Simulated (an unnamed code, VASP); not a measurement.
# CdI2 in two plane-wave programs

Aim: how closely do two programs agree when they are given the same cell, functional and k mesh? The cell is taken from a series of runs on this material, whose earlier steps may have relaxed, scaled, displaced or heated it; both programs get it as it stands.

Program: the unnamed code. Level of theory: plane waves, with VASP 6.6.1 beside it; PBEsol. Results are calculated unless marked as measured.

### 1. Starting point

Symmetry: P-3m1, No. 164, trigonal system. The conventional cell has a = 4.327 Å, b = 4.327 Å, c = 6.994 Å, α = 90.00°, β = 90.00°, γ = 120.00°. Nearest to I lie 3 Cd at 3.05 Å. Cd has 6 I at 3.05 Å nearest. Farther neighbours and most contacts between anions are not listed.

Structure file:

```cif
data_structure
_symmetry_space_group_name_H-M 'P 1'
_symmetry_Int_Tables_number 1
_cell_length_a 4.3272
_cell_length_b 4.3272
_cell_length_c 6.9935
_cell_angle_alpha 90.000
_cell_angle_beta 90.000
_cell_angle_gamma 120.000
_cell_volume 113.41
loop_
_atom_site_label
_atom_site_type_symbol
_atom_site_fract_x
_atom_site_fract_y
_atom_site_fract_z
_atom_site_occupancy
I1 I 0.66667 0.33333 0.75080 1
I2 I 0.33333 0.66667 0.24920 1
Cd3 Cd 0.00000 0.00000 0.00000 1
```

### 2. VASP: single point, PBEsol

With cell and atoms fixed, the geometry can't cause a difference; cores, projectors, grids and the points listed under the comparison can.

Lines of VASP's logs that name or quote its potential files are left out.

File INCAR:

```
PREC = Accurate
ENCUT = 520
EDIFF = 1E-7
ISMEAR = 0
SIGMA = 0.01
LREAL = F
LASPH = T
NELM = 80
ALGO = Normal
ISIF = 2
LWAVE = F
LCHARG = F
GGA = PS
NBANDS = 20
```

File POSCAR:

```
CdI2
1.0
    4.3272368184      0.0000000000      0.0000000000
   -2.1636184092      3.7474970129      0.0000000000
    0.0000000000      0.0000000000      6.9935243490
I Cd
2 1
Direct
    0.6666666667      0.3333333333      0.7508000000
    0.3333333333      0.6666666667      0.2492000000
    0.0000000000      0.0000000000      0.0000000000
```

File KPOINTS:

```
Automatic mesh
0
Gamma
  7 7 4
```

PAW data sets: I and Cd (PBE family, release 64).

Launch:

```bash
$ mpirun -np 1 vasp_std > vasp.out
```

Numbers of over 12 decimals in the logs are rounded to 6 here.

Output:

```text
[banner, memory and clock lines left out]
POSCAR found type information on POSCAR I Cd
 POSCAR found :  2 types and       3 ions
|                                                                             |
|                                                                             |
|     You enforced a specific xc type in the INCAR file but a different       |
|     [... a line on the potential file left out ...]
|     I HOPE YOU KNOW WHAT YOU ARE DOING!                                     |
|                                                                             |

 LDA part: xc-table for (Slater+PW92), standard interpolation
 POSCAR, INCAR and KPOINTS ok, starting setup
 FFT: planning ... GRIDC
 FFT: planning ... GRID_SOFT
 FFT: planning ... GRID
 WAVECAR not read
 entering main loop
N       E                     dE             d eps       ncg     rms          rms(c)
DAV:   1     0.156526485544E+03    0.15653E+03   -0.11356E+04  1128   0.110E+03
DAV:   2     0.295938311766E+01   -0.15357E+03   -0.14857E+03  1332   0.241E+02
DAV:   3    -0.653463698199E+01   -0.94940E+01   -0.94567E+01  1364   0.603E+01
DAV:   4    -0.669000692916E+01   -0.15537E+00   -0.15534E+00  1504   0.728E+00
DAV:   5    -0.669120453351E+01   -0.11976E-02   -0.11976E-02  1300   0.688E-01    0.549E+00
DAV:   6    -0.635861321439E+01    0.33259E+00   -0.63941E-01  1184   0.807E+00    0.471E+00
DAV:   7    -0.633070048541E+01    0.27913E-01   -0.15662E-01  1260   0.238E+00    0.221E+00
DAV:   8    -0.632878957971E+01    0.19109E-02   -0.19022E-02  1236   0.144E+00    0.315E-01
DAV:   9    -0.632856337836E+01    0.22620E-03   -0.25272E-03  1256   0.507E-01    0.879E-02
DAV:  10    -0.632854209476E+01    0.21284E-04   -0.29964E-04  1264   0.175E-01    0.424E-02
DAV:  11    -0.632855047137E+01   -0.83766E-05   -0.30210E-05  1276   0.378E-02    0.199E-02
DAV:  12    -0.632855007100E+01    0.40037E-06   -0.22710E-06  1276   0.102E-02    0.137E-02
DAV:  13    -0.632854955862E+01    0.51238E-06   -0.18698E-06  1228   0.110E-02    0.203E-03
DAV:  14    -0.632854953012E+01    0.28504E-07   -0.14994E-07  1108   0.291E-03
   1 F= -.63285495E+01 E0= -.63285495E+01  d E =-.365680E-47
```

OUTCAR, selected parts (step 2):

```text
 ion  position               nearest neighbor table
   1  0.667  0.333  0.751-   3 3.05   3 3.05   3 3.05
   2  0.333  0.667  0.249-   3 3.05   3 3.05   3 3.05
   3  0.000  0.000  0.000-   1 3.05   2 3.05   2 3.05   1 3.05   1 3.05   2 3.05

----------------------------------------------------------------------------------------

  volume of cell :     113.4091

  direct lattice vectors                    reciprocal lattice vectors
     4.327236818  0.000000000  0.000000000     0.231094355  0.133422388  0.000000000
    -2.163618409  3.747497013  0.000000000     0.000000000  0.266844776  0.000000000
     0.000000000  0.000000000  6.993524349     0.000000000  0.000000000  0.142989421

 Following reciprocal coordinates:
            Coordinates               Weight
  0.000000  0.000000  0.000000      1.000000
  0.142857  0.000000  0.000000      6.000000
  0.285714 -0.000000  0.000000      6.000000
  0.428571  0.000000  0.000000      6.000000
  0.142857  0.142857  0.000000      6.000000
  0.285714  0.142857  0.000000     12.000000
  0.428571  0.142857  0.000000      6.000000
  0.285714  0.285714  0.000000      6.000000
  0.000000  0.000000  0.250000      2.000000
  0.142857  0.000000  0.250000      6.000000
  0.000000  0.142857  0.250000      6.000000
  0.285714 -0.000000  0.250000      6.000000
  0.000000  0.285714  0.250000      6.000000
  0.428571  0.000000  0.250000      6.000000
  0.000000  0.428571  0.250000      6.000000
  0.142857  0.142857  0.250000     12.000000
  0.285714  0.142857  0.250000     12.000000
 -0.142857  0.428571  0.250000     12.000000
  0.428571  0.142857  0.250000     12.000000
  0.285714  0.285714  0.250000     12.000000
  0.000000  0.000000  0.500000      1.000000
  0.142857  0.000000  0.500000      6.000000
  0.285714 -0.000000  0.500000      6.000000
  0.428571  0.000000  0.500000      6.000000
 [... further k-points ...]
   k-points           NKPTS =     28   k-points in BZ     NKDIM =     28   number of bands    NBANDS=     20
[...]
17       7.7820      0.00000
     18       8.0529      0.00000
     19      10.3083      0.00000
     20      11.1665      0.00000

 k-point    15 :       0.0000    0.4286    0.2500
  band No.  band energies     occupation
      1     -10.0188      2.00000
      2      -9.8826      2.00000
      3      -6.0401      2.00000
      4      -5.9792      2.00000
      5      -5.8954      2.00000
      6      -5.8530      2.00000
      7      -5.7924      2.00000
      8      -2.3062      2.00000
      9      -1.2056      2.00000
     10      -0.0894      2.00000
     11       0.1132      2.00000
     12       0.8180      2.00000
     13       1.1084      2.00000
     14       3.6416      0.00000
     15       6.3860      0.00000
     16       7.9258      0.00000
     17       7.9879      0.00000
     18       8.1279      0.00000
     19       9.7094      0.00000
     20      10.9509      0.00000

 k-point    16 :       0.1429    0.1429    0.2500
  band No.  band energies     occupation
      1     -10.2448      2.00000
      2      -9.9442      2.00000
      3      -6.0428      2.00000
      4      -5.9789      2.00000
      5      -5.9288      2.00000
      6      -5.9039      2.00000
      7      -5.8874      2.00000
      8      -1.9063      2.00000
      9      -0.3779      2.00000
     10      -0.0566      2.00000
     11       0.5294      2.00000
     12       0.8960      2.00000
     13       1.2033      2.00000
     14       4.4930      0.00000
     15       6.9236      0.00000
     16       7.2022      0.00000
     17       8.0486      0.00000
     18       8.3851      0.00000
     19       9.4273      0.00000
     20       9.8217      0.00000

 k-point    17 :       0.2857    0.1429    0.2500
  band No.  band energies     occupation
      1     -10.0367      2.00000
      2      -9.9183      2.00000
      3      -6.0220      2.00000
      4      -5.9556      2.00000
      5      -5.9012      2.00000
      6      -5.8672      2.00000
      7      -5.8382      2.00000
      8      -2.0438      2.00000
      9      -1.1690      2.00000
     10      -0.1796      2.00000
     11      -0.0954      2.00000
     12       0.7824      2.00000
     13       1.1709      2.00000
     14       4.3298      0.00000
     15       6.5961      0.00000
     16       7.7555      0.00000
     17       7.9053      0.00000
     18       8.1127      0.00000
     19       9.5898      0.00000
     20      10.5852      0.00000

 [... further k-points ...]

------------------------ aborting loop because EDIFF is reached ----------------------------------------

  FORCE on cell =-STRESS in cart. coord.  units (eV):
  Direction    XX          YY          ZZ          XY          YZ          ZX
  --------------------------------------------------------------------------------------
  augment   -41.81436   -41.81434   -42.14207     0.00002    -0.00000     0.00000
  -------------------------------------------------------------------------------------
  Total       -1.4312256     -1.4312256     -1.2728565      0.0000000      0.0000000      0.0000000
  in kB      -20.2195104    -20.2195104    -17.9821648      0.0000000      0.0000000      0.0000000
  external PRESSURE =     -19.4737286 kB  Pullay stress =       0.0000000 kB

 VOLUME and BASIS-vectors are now :
 -----------------------------------------------------------------------------
  energy-cutoff  :      520.00
  volume of cell :      113.41
      direct lattice vectors                 reciprocal lattice vectors
     4.327236818  0.000000000  0.000000000     0.231094355  0.133422388  0.000000000
    -2.163618409  3.747497013  0.000000000     0.000000000  0.266844776  0.000000000
     0.000000000  0.000000000  6.993524349     0.000000000  0.000000000  0.142989421

 POSITION                                       TOTAL-FORCE (eV/Angst)
 -----------------------------------------------------------------------------------
      2.16362      1.24917      5.25074         0.000000      0.000000      0.360759
     -0.00000      2.49833      1.74279        -0.000000      0.000000     -0.360759
      0.00000      0.00000      0.00000        -0.000000      0.000000      0.000000
 -----------------------------------------------------------------------------------
    total drift:                                0.000000     -0.000000      0.000000

  FREE ENERGIE OF THE ION-ELECTRON SYSTEM (eV)
  ---------------------------------------------------
  free  energy   TOTEN  =        -6.3285495301 eV

  energy  without entropy=       -6.3285495301  energy(sigma->0) =       -6.32854953

[... 7 further parts left out ...]
```

The run ends at a pressure of -1.95 GPa, with forces up to 0.36 eV/Å.

### 3. The unnamed code: single point, PBEsol

The unnamed code runs on its default PAW (the set named soft_2) files.

The same cell, functional and mesh now go to the unnamed code, which takes its cutoff from its data sets.

File input.yaml:

```yaml
crystal:
  lattice:
    - [4.3272368184, 0.0, 0.0]
    - [-2.1636184092, 3.7474970129, 0.0]
    - [0.0, 0.0, 6.993524349]
  atoms:
    - { symbol: I, position: [0.6666666667, 0.3333333333, 0.7508] }
    - { symbol: I, position: [0.3333333333, 0.6666666667, 0.2492] }
    - { symbol: Cd, position: [0.0, 0.0, 0.0] }
kpoints:
  mp_grid: { grid: [7, 7, 4] }
scf:
  occupations: { method: fixed }
hamiltonian:
  xc: pbesol
  pseudopotentials: { kind: paw }
output:
  optics:
    e_range: [0, 14]
    de: 0.05
    sigma: 0.1
    nscf_kmesh: { grid: [6, 6, 4] }
    bands: { spectra_wanted_up_to: 14 }
```

Launch:

```bash
$ dft run input.yaml --threads 4 --pin off --max-ram 8192MiB --backend cpu --events-out ev --progress --plain --runs-dir out
```

Output:

```text
Engine: dft, x86_64-unknown-linux-gnu
Pseudopotentials: kind: paw
Pseudopotential: I, paw, valence charge 17, recommended cutoff 420 eV (normal), I.paw
Pseudopotential: Cd, paw, valence charge 20, recommended cutoff 420 eV (normal), Cd.paw
Functional definition: PBEsol
  exchange = pbesol_x
  correlation = pbesol_c
Crystal: 3 atoms, lattice volume = 113.409 Å³
Basis set: ecut = 420 eV, 2213 PW (Γ)
Bands: 33, of which v1, the nominal top of the filled ones, is band 27 counted from 1 (26 counted from 0)
Symmetry: 12 space group operations
Space group: P-3m1 (ITA 164), of the structure as read, at distance tolerance 4.8e-5 Å
k-points: 28 of 196
Non-local potential: I, projectors of the file, l = 0: 2, l = 1: 2, l = 2: 2, l = 3: 2
Non-local potential: Cd, projectors of the file, l = 0: 3, l = 1: 2, l = 2: 2, l = 3: 1
PAW form: soft (Blöchl's): semilocal exchange-correlation on the pseudo side does not see the compensation charge
PAW frozen core: I, regenerated for the run's functional, and the local potential with it (the file was generated under x = pbe(κ = 0.804, μ = 0.219515), c = pbe(β = 0.066725))
PAW frozen core: Cd, regenerated for the run's functional, and the local potential with it (the file was generated under x = pbe(κ = 0.804, μ = 0.219515), c = pbe(β = 0.066725))
PAW one-centre angular grid: I, 590 points (default); XC on 64 Gauss nodes
PAW one-centre angular grid: Cd, 590 points (default); XC on 64 Gauss nodes
Initial density: superposition of atomic densities (neutral atoms: chi_scale 0, normalization atom), corrected by the library's trained network
Initial wavefunctions: pseudopotential atomic-orbital guess
Functional: x = pbesol(κ = 0.804, μ = 0.123457), c = pbesol(β = 0.046)
SCF iter   1: F=—  HF=-23050.276147 eV  |F-HF|=—  |Δ(HF+E_count)|=         —  Δρ=3.01e-3  dr2=1.13e-2  ethr=1.77e-3  ⟨swp⟩=5.3  Hψ=3258  notcnv=0  defer=97
preconditioner: auto → Resta (q_TF=auto, 2.411 Å⁻¹)  ε∞=3.5  [insulator: Δε(μ)=2.176 eV  Ē_g=11.298 eV  n_scr=22 (ndim 8)  ℏωp=17.8 eV  f_vac=0.152  ε∞_Penn≈3.5]
SCF iter   2: F=—  HF=-23050.272975 eV  |F-HF|=—  |Δ(HF+E_count)|=   3.17e-3  Δρ=1.22e-3  dr2=2.55e-3  ethr=2.10e-5  ⟨swp⟩=2.3  Hψ=1533  notcnv=0  defer=112
SCF iter   3: F=—  HF=-23050.272676 eV  |F-HF|=—  |Δ(HF+E_count)|=   2.99e-4  Δρ=3.52e-4  dr2=1.41e-4  ethr=4.72e-6  ⟨swp⟩=2.2  Hψ=1252  notcnv=0  defer=112
SCF iter   4: F=—  HF=-23050.272698 eV  |F-HF|=—  |Δ(HF+E_count)|=   2.26e-5  Δρ=1.51e-4  dr2=2.16e-5  ethr=2.61e-7  ⟨swp⟩=2.0  Hψ=1190  notcnv=0  defer=112
SCF iter   5: F=—  HF=-23050.272717 eV  |F-HF|=—  |Δ(HF+E_count)|=   1.82e-5  Δρ=3.10e-5  dr2=1.70e-6  ethr=3.99e-8  ⟨swp⟩=2.0  Hψ=1192  notcnv=0  defer=97
SCF iter   6: F=—  HF=-23050.272722 eV  |F-HF|=—  |Δ(HF+E_count)|=   5.27e-6  Δρ=9.77e-6  dr2=1.36e-7  ethr=3.14e-9  ⟨swp⟩=2.0  Hψ=1250  notcnv=0  defer=82
SCF iter   7: F=—  HF=-23050.272722 eV  |F-HF|=—  |Δ(HF+E_count)|=   1.78e-7  Δρ=2.14e-6  dr2=9.39e-9  ethr=2.51e-10  ⟨swp⟩=2.0  Hψ=1249  notcnv=0  defer=82
SCF iter   8: F=—  HF=-23050.272722 eV  |F-HF|=—  |Δ(HF+E_count)|=   6.57e-9  Δρ=4.54e-7  dr2=4.30e-10  ethr=1.74e-11  ⟨swp⟩=2.0  Hψ=1249  notcnv=0  defer=82
SCF iter   9: F=—  HF=-23050.272722 eV  |F-HF|=—  |Δ(HF+E_count)|=  2.73e-10  Δρ=1.29e-7  dr2=3.16e-11  ethr=1.00e-12  ⟨swp⟩=2.0  Hψ=1125  notcnv=0  defer=82
SCF iter  10: F=-23050.272722 eV  HF=-23050.272722 eV  |F-HF|=3.64e-12  |Δ(HF+E_count)|=  3.27e-11  Δρ=3.96e-8  dr2=3.38e-12  ethr=1.00e-12  ⟨swp⟩=11.4  Hψ=4220  notcnv=0
SCF 1 converged in 10 iterations: F = -23050.272722 eV  dr2 = 3.38e-12
  greatest PAW one-centre occupation: 1.000 electrons in one spin orbital (limit 2), on the Cd atom at site 2 (counted from 0), in its partial waves of l = 0
NSCF: frozen V_eff on 24 k-points
output.optics: what the bands over the 59 summed would add to eps1, eps2 and the energy-loss function is held between a lower and an upper bound (7 Lanczos steps). eps1, eps2 and their loss function (loss_summed_bands) are given on every row as the summed bands alone make them. Along an axis, on a row where the two bounds hold the loss function to about 1 % of the greater of itself and 0.5 % of |1/eps|, its cell (loss_completed) is given, with the completed eps1 and eps2 that it is formed of (a cell that is left empty reads nan in the table and null in the record). The two bounds hold it so along every axis on all 281 rows up to 14.000 eV. [rest of the remark cut]
SCF converged after 10 iterations
Free energy (F): -23050.272722 eV
Harris-Foulkes:  -23050.272722 eV  (|F-HF|=3.64e-12)
Internal energy: -23050.272722 eV  (E = F + TS)
E sigma→0 (E₀):  -23050.272722 eV
Fermi energy:    5.340540 eV
--- Per-component energies (eV) ---
  E_band       = -1298.082588
  E_kinetic    = 880.957881
  E_local      = -8560.290947  (includes V_loc(G=0)·N_el)
  E_nonlocal   = -140.429188
  E_hartree    = 4185.741474
  E_xc         = -427.695115
  E_vxc        = -475.068791  (∫ρ·V_xc dr)
  E_paw        = -13487.650671  (= ΣΔE_a)
  E_vpaw       = -1374.734458  (= ΣTr[D̂ρ^β])
  E_aug_tail   = 0.000055  (compensation charges beyond the density's cutoff)
  E_ewald      = -5502.072453
  E_core_change = 1.166244  (= ΣΔE_core)
  E_smearing   = -0.000000  (= −TS)
  E_closure    = 0.000000  (closes the sum)
  Σ components = -23050.272722   (vs F -23050.272722, Δ=0.00e0)
--- Band table (eV; the first three rows and the last of 28) ---
  k-point 0: bands = [... 23 lower, 5.0697, 5.1932, 5.1932, 5.2267, 7.5348, 9.7066, 11.5873, 11.5873, ... 2 higher]
  k-point 1: bands = [... 23 lower, 4.9995, 4.9995, 5.2730, 5.2730, 8.1161, 9.7182, 11.4906, 11.4906, ... 2 higher]
  k-point 2: bands = [... 23 lower, 4.9574, 4.9574, 5.3248, 5.3248, 8.6203, 9.6960, 11.4017, 11.4017, ... 2 higher]
  k-point 27: bands = [... 23 lower, 3.0492, 3.4801, 5.0275, 5.1066, 8.4820, 10.7598, 10.9666, 12.3556, ... 2 higher]
```

The job ended after 84 s (4 threads of Intel Xeon at 2.50GHz (Skylake/Cascade Lake), shared host; peak memory 1.1 GiB).

### 4. Comparison

Known differences besides the potentials themselves: fixed occupations in the unnamed code, narrow Gaussian smearing in VASP; the data sets hold 54 valence electrons in the unnamed code (on its default PAW (the set named soft_2) files) and 26 in VASP; the cutoff is 420 eV in the unnamed code and 520 eV in VASP; the unnamed code makes its cores anew for this functional, VASP keeps those of its PBE data sets. Total energies have different zeros and are not compared.

The two programs side by side:

```
              quantity  unnamed  VASP  difference
gap on the k mesh (eV)   2.194  2.185      +0.009
```

A gap on the mesh is an upper bound, since the band edges may lie between its points.

### 5. Summary of results

| Item | Value |
| --- | --- |
| difference in gap on the k mesh (single point, PBEsol) | 0.0094 eV |

The difference in gap on the k mesh is 0.0094 eV (single point, PBEsol), within the 0.08 eV picked in this series as the mark of a large difference. The data sets hold unlike numbers of valence electrons (54 in the unnamed code and 26 in VASP), so part of the differences may come from the potentials. Such differences can come from data sets, numerical settings and the points named under the comparisons, not from the functional's error against experiment.

[Lines on the potential files, build, host, timing and source positions are cut from VASP's logs without a mark.]

[Logs are printed without paths, hosts, clocks, repeated set-up lines and the standing remarks that a program may print on its own settings, such as how far it seeks lower states.]

[Hosts, paths, dates, database ids (printed as entryN), source tags and the programs' standing remarks are cut or masked in the printed files.]

[VASP runs that did not converge can be left out without a line of their own.]
